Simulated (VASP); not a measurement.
# LaC2: how cutoff and mesh change the relaxed cell, part 2 of 2

How far does the relaxed cell of LaC2 depend on cutoff and k mesh? The starting structure is a measured crystal structure from the Crystallography Open Database.

VASP 6.6.1.

Results so far: reference 16.47 Å³ an atom; a cutoff of 400 eV 16.32 Å³ an atom; a 6×6×6 mesh 16.49 Å³ an atom.

## (5) Relaxation with a cutoff of 680 eV

Level of this step: PBEsol; plane waves and PAW (La, C) (VASP).

Against step 2 the input has ENCUT = 680. This run starts from the cell of an earlier relaxation, which isn't shown; the restart sets up the plane waves anew.

INCAR reads:

```
SYSTEM = LaC2
PREC = Accurate
ENCUT = 680
EDIFF = 1E-06
NELM = 100
ISMEAR = 1
SIGMA = 0.1
LREAL = .FALSE.
ALGO = Normal
GGA = PS
NBANDS = 15
LORBIT = 11
LWAVE = .FALSE.
LCHARG = .FALSE.
KPAR = 2
IBRION = 2
NSW = 50
ISIF = 3
EDIFFG = -0.01
```

POSCAR reads:

```
LaC2
1.0
   -1.9433306165      1.9433306165      3.2654220190
    1.9433306165     -1.9433306165      3.2654220190
    1.9433306165      1.9433306165     -3.2654220190
La C
1 2
Direct
    0.0000000000      0.0000000000      0.0000000000
    0.5992779775      0.5992779775      0.0000000000
    0.4007220225      0.4007220225      0.0000000000
```

KPOINTS reads:

```
Automatic mesh
0
Gamma
10 10 10
0 0 0
```

The projector-augmented-wave data sets are La and C (PBE family, release 64).

Run with:

```
> mpirun -np 2 vasp_std
```

What it wrote:

```text
[... set-up lines as in an earlier step ...]
 entering main loop
       N       E                     dE             d eps       ncg     rms          rms(c)
DAV:   1     0.172711507206E+03    0.17271E+03   -0.84641E+03  3076   0.212E+03
DAV:   2     0.268418645163E+01   -0.17003E+03   -0.16222E+03  4135   0.267E+02
DAV:   3    -0.260058811986E+02   -0.28690E+02   -0.27174E+02  5193   0.137E+02
DAV:   4    -0.273527712719E+02   -0.13469E+01   -0.13166E+01  4655   0.315E+01
[...]
DAV:  13    -0.250177610511E+02   -0.71015E-05   -0.43962E-05  5570   0.504E-02    0.112E-02
DAV:  14    -0.250177644765E+02   -0.34255E-05   -0.24628E-05  4380   0.438E-02    0.204E-03
DAV:  15    -0.250177645853E+02   -0.10873E-06   -0.15942E-06  3932   0.153E-02
   1 F= -.25017765E+02 E0= -.25017480E+02  d E =-.250178E+02
[...]
reached required accuracy - stopping structural energy minimisation
```

It took 88 s on 2 MPI ranks of AMD EPYC 7R43, shared host; peak memory 0.55 GiB.

Parts of OUTCAR (step 5):

```text
  Total       -0.0025084     -0.0025084      0.0009224      0.0000000      0.0000000      0.0000000
  in kB       -0.0814731     -0.0814731      0.0299612      0.0000000      0.0000000      0.0000000
  external PRESSURE =      -0.0443284 kB  Pullay stress =       0.0000000 kB

 POSITION                                       TOTAL-FORCE (eV/Angst)
 -----------------------------------------------------------------------------------
      0.00000      0.00000      0.00000         0.000000      0.000000     -0.000000
      0.00000      0.00000      3.91379        -0.000000     -0.000000      0.003645
      0.00000      0.00000      2.61705        -0.000000     -0.000000     -0.003645
 -----------------------------------------------------------------------------------
    total drift:                               -0.000000     -0.000000      0.000000

  FREE ENERGIE OF THE ION-ELECTRON SYSTEM (eV)
  ---------------------------------------------------
  free  energy   TOTEN  =       -25.0177645853 eV

  energy  without entropy=      -25.0169108979  energy(sigma->0) =      -25.01748002

[... 2 parts as in an earlier step ...]

[... 2 further parts left out ...]
[key lines of the parts left out:]
E-fermi :   7.4208
```

With a cutoff of 680 eV the cell ends at 16.443 Å³ an atom, -0.16 % from the reference; the bulk modulus is 100.1 GPa against 98.5 GPa.

## (6) Relaxation with a 14×14×14 mesh

Against step 2 the input has a 14×14×14 mesh.

Changes to INCAR since step 5:

```diff
@@ -2,3 +2,3 @@
 PREC = Accurate
-ENCUT = 680
+ENCUT = 520
 EDIFF = 1E-06
```

POSCAR reads:

```
LaC2
1.0
   -1.9670000000      1.9670000000      3.2860000000
    1.9670000000     -1.9670000000      3.2860000000
    1.9670000000      1.9670000000     -3.2860000000
La C
1 2
Direct
    0.0000000000      0.0000000000      0.0000000000
    0.5970000000      0.5970000000      0.0000000000
    0.4030000000      0.4030000000      0.0000000000
```

KPOINTS reads:

```
Automatic mesh
0
Gamma
14 14 14
0 0 0
```

Run with:

```
> mpirun -np 2 vasp_std
```

What it wrote:

```text
[... set-up lines as in an earlier step ...]
 entering main loop
       N       E                     dE             d eps       ncg     rms          rms(c)
DAV:   1     0.160688352950E+03    0.16069E+03   -0.71432E+03  7416   0.169E+03
DAV:   2    -0.123527681071E+01   -0.16192E+03   -0.15531E+03 10241   0.256E+02
DAV:   3    -0.264230728879E+02   -0.25188E+02   -0.24119E+02 12354   0.126E+02
DAV:   4    -0.275479271853E+02   -0.11249E+01   -0.11218E+01 11305   0.277E+01
[...]
DAV:  12    -0.249843183172E+02   -0.41196E-04   -0.21383E-04 12533   0.107E-01    0.140E-02
DAV:  13    -0.249843241885E+02   -0.58713E-05   -0.40092E-05 12456   0.517E-02    0.512E-03
DAV:  14    -0.249843239803E+02    0.20825E-06   -0.53792E-06 11856   0.186E-02
   1 F= -.24984324E+02 E0= -.24984355E+02  d E =-.249843E+02
[... from here on, the cycles between the ionic steps are left out ...]
   2 F= -.24589987E+02 E0= -.24590084E+02  d E =0.394337E+00
   3 F= -.25002115E+02 E0= -.25002201E+02  d E =-.177910E-01
   4 F= -.25002243E+02 E0= -.25002334E+02  d E =-.179193E-01
   5 F= -.25011247E+02 E0= -.25011275E+02  d E =-.900326E-02
   6 F= -.25013246E+02 E0= -.25013298E+02  d E =-.110025E-01
   7 F= -.25013388E+02 E0= -.25013462E+02  d E =-.142441E-03
   8 F= -.25013402E+02 E0= -.25013471E+02  d E =-.156003E-03
   9 F= -.25013354E+02 E0= -.25013421E+02  d E =0.477277E-04
  10 F= -.25013448E+02 E0= -.25013516E+02  d E =-.458018E-04
[...]
reached required accuracy - stopping structural energy minimisation
```

Elapsed: 9.7 min, on 2 MPI ranks; peak memory 0.67 GiB; 19 min of CPU time.

OUTCAR, selected parts (step 6):

```text
  Total       -0.0120816     -0.0120816     -0.0136719      0.0000000     -0.0000000      0.0000000
  in kB       -0.3917062     -0.3917062     -0.4432644      0.0000000     -0.0000000      0.0000000
  external PRESSURE =      -0.4088923 kB  Pullay stress =       0.0000000 kB

 POSITION                                       TOTAL-FORCE (eV/Angst)
 -----------------------------------------------------------------------------------
      0.00000      0.00000      0.00000        -0.000000     -0.000000      0.000000
      0.00000      0.00000      3.91314         0.000000      0.000000     -0.001692
      0.00000      0.00000      2.61647        -0.000000     -0.000000      0.001692
 -----------------------------------------------------------------------------------
    total drift:                                0.000000      0.000000     -0.000000

  FREE ENERGIE OF THE ION-ELECTRON SYSTEM (eV)
  ---------------------------------------------------
  free  energy   TOTEN  =       -25.0134476100 eV

  energy  without entropy=      -25.0136537706  energy(sigma->0) =      -25.01351633

[... 1 part as in an earlier step ...]

[... 3 further parts left out ...]
[key lines of the parts left out:]
E-fermi :   7.4203
```

With a 14×14×14 mesh the cell ends at 16.472 Å³ an atom, +0.02 % from the reference; the bulk modulus is 98.6 GPa against 98.5 GPa.

## (7) All runs side by side

```csv
run,volume (Å³/atom),change (%),bulk modulus (GPa),pressure left (GPa),core minutes
reference,16.468,-,98.5,-0.04,11.1
a cutoff of 400 eV,16.322,-0.89,102.1,0.0,9.97
a 6×6×6 mesh,16.488,0.12,97.3,0.01,3.07
a cutoff of 680 eV,16.443,-0.16,100.1,0.0,22.4
a 14×14×14 mesh,16.472,0.02,98.6,-0.04,19.4
```

Core minutes are wall time times ranks, summed over the relaxations behind a row (those for a bulk modulus apart), on shared hosts.

## (8) Outcome

```yaml
volume_of_the_reference: 16.47 Å³/atom
volume_against_the_reference_a_cutoff_of_400_ev: -0.89 %
volume_against_the_reference_a_6x6x6_mesh: +0.12 %
volume_against_the_reference_a_cutoff_of_680_ev: -0.16 %
volume_against_the_reference_a_14x14x14_mesh: +0.02 %
```

In words: The volume moves most with a cutoff of 400 eV: -0.89 % against the reference (520 eV, 10×10×10 mesh). On finer settings it changes by -0.16 % with a cutoff of 680 eV and +0.02 % with a 14×14×14 mesh. The relaxations stop with up to 0.04 GPa left, which at the bulk modulus found here is 0.04 % of the volume, and more along a soft axis. A cell that shrinks at the lower cutoff is the usual mark of Pulay stress, the error that a plane-wave basis makes when it is kept while the volume changes. The bulk modulus is more sensitive: it changes by +3.7 % with a cutoff of 400 eV. Further runs on this material are not shown.

[Lines on the potential files, build, host, timing and source positions are cut from VASP's logs without a mark.]

[Logs are printed without paths, hosts, clocks, repeated set-up lines and the standing remarks that a program may print on its own settings, such as how far it seeks lower states.]

[Hosts, paths, dates, database ids (printed as entryN), source tags and the programs' standing remarks are cut or masked in the printed files.]
